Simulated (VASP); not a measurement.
Input of a VASP 6.6.1 run:

INCAR

```
PREC = Accurate
ENCUT = 520
EDIFF = 1E-8
ISMEAR = -5
SIGMA = 0.02
LREAL = False
LASPH = True
NELM = 120
ALGO = Normal
ISIF = 2
LWAVE = False
LCHARG = False
ISPIN = 2
MAGMOM = 0 4 -4
LORBIT = 11
LMAXMIX = 4
METAGGA = MS2
LMIXTAU = True
```

File KPOINTS:

```
regular mesh
0
Gamma
  8 8 8
```

POSCAR

```
Mn2Ge
3.8622
    0.000000000000      0.707099321630      0.707099321630
    0.707099321630      0.000000000000      0.707099321630
    0.707099321630      0.707099321630      0.000000000000
Ge Mn
1 2
Direct
    0.7500000000      0.7500000000      0.7500000000
    0.2500000000      0.2500000000      0.2500000000
    0.0000000000      0.0000000000      0.0000000000
```

Potentials or basis: VASP PAW PBE potentials, release 64 (Ge_d, Mn_pv).

Launch:

```console
$ cat potpaw_PBE.64/Ge_d/POTCAR potpaw_PBE.64/Mn_pv/POTCAR > POTCAR
$ mpirun -np 1 vasp_std > vasp.out
```

Problem. What does it give for the pressure?

Solution. 5.7 GPa.

Problem. Predict the band gap on the k mesh.

Solution. None (metal or under the smearing width).

Problem. What does it give for the net moment?

Solution. 0.00 μB per cell.

Problem. Predict the site moments.

Solution. Ge -0.07; Mn +2.30, -2.19 μB.

Caveat: the PAW data sets were made with another functional, which shifts forces and pressure a little; tetrahedron occupations give inexact forces and stress in metals.

The VASP run behind this (3 atoms in its input) needed 4.9 min of wall time on one MPI rank of Intel Xeon Platinum 8488C (Sapphire Rapids). The host was shared with other jobs.
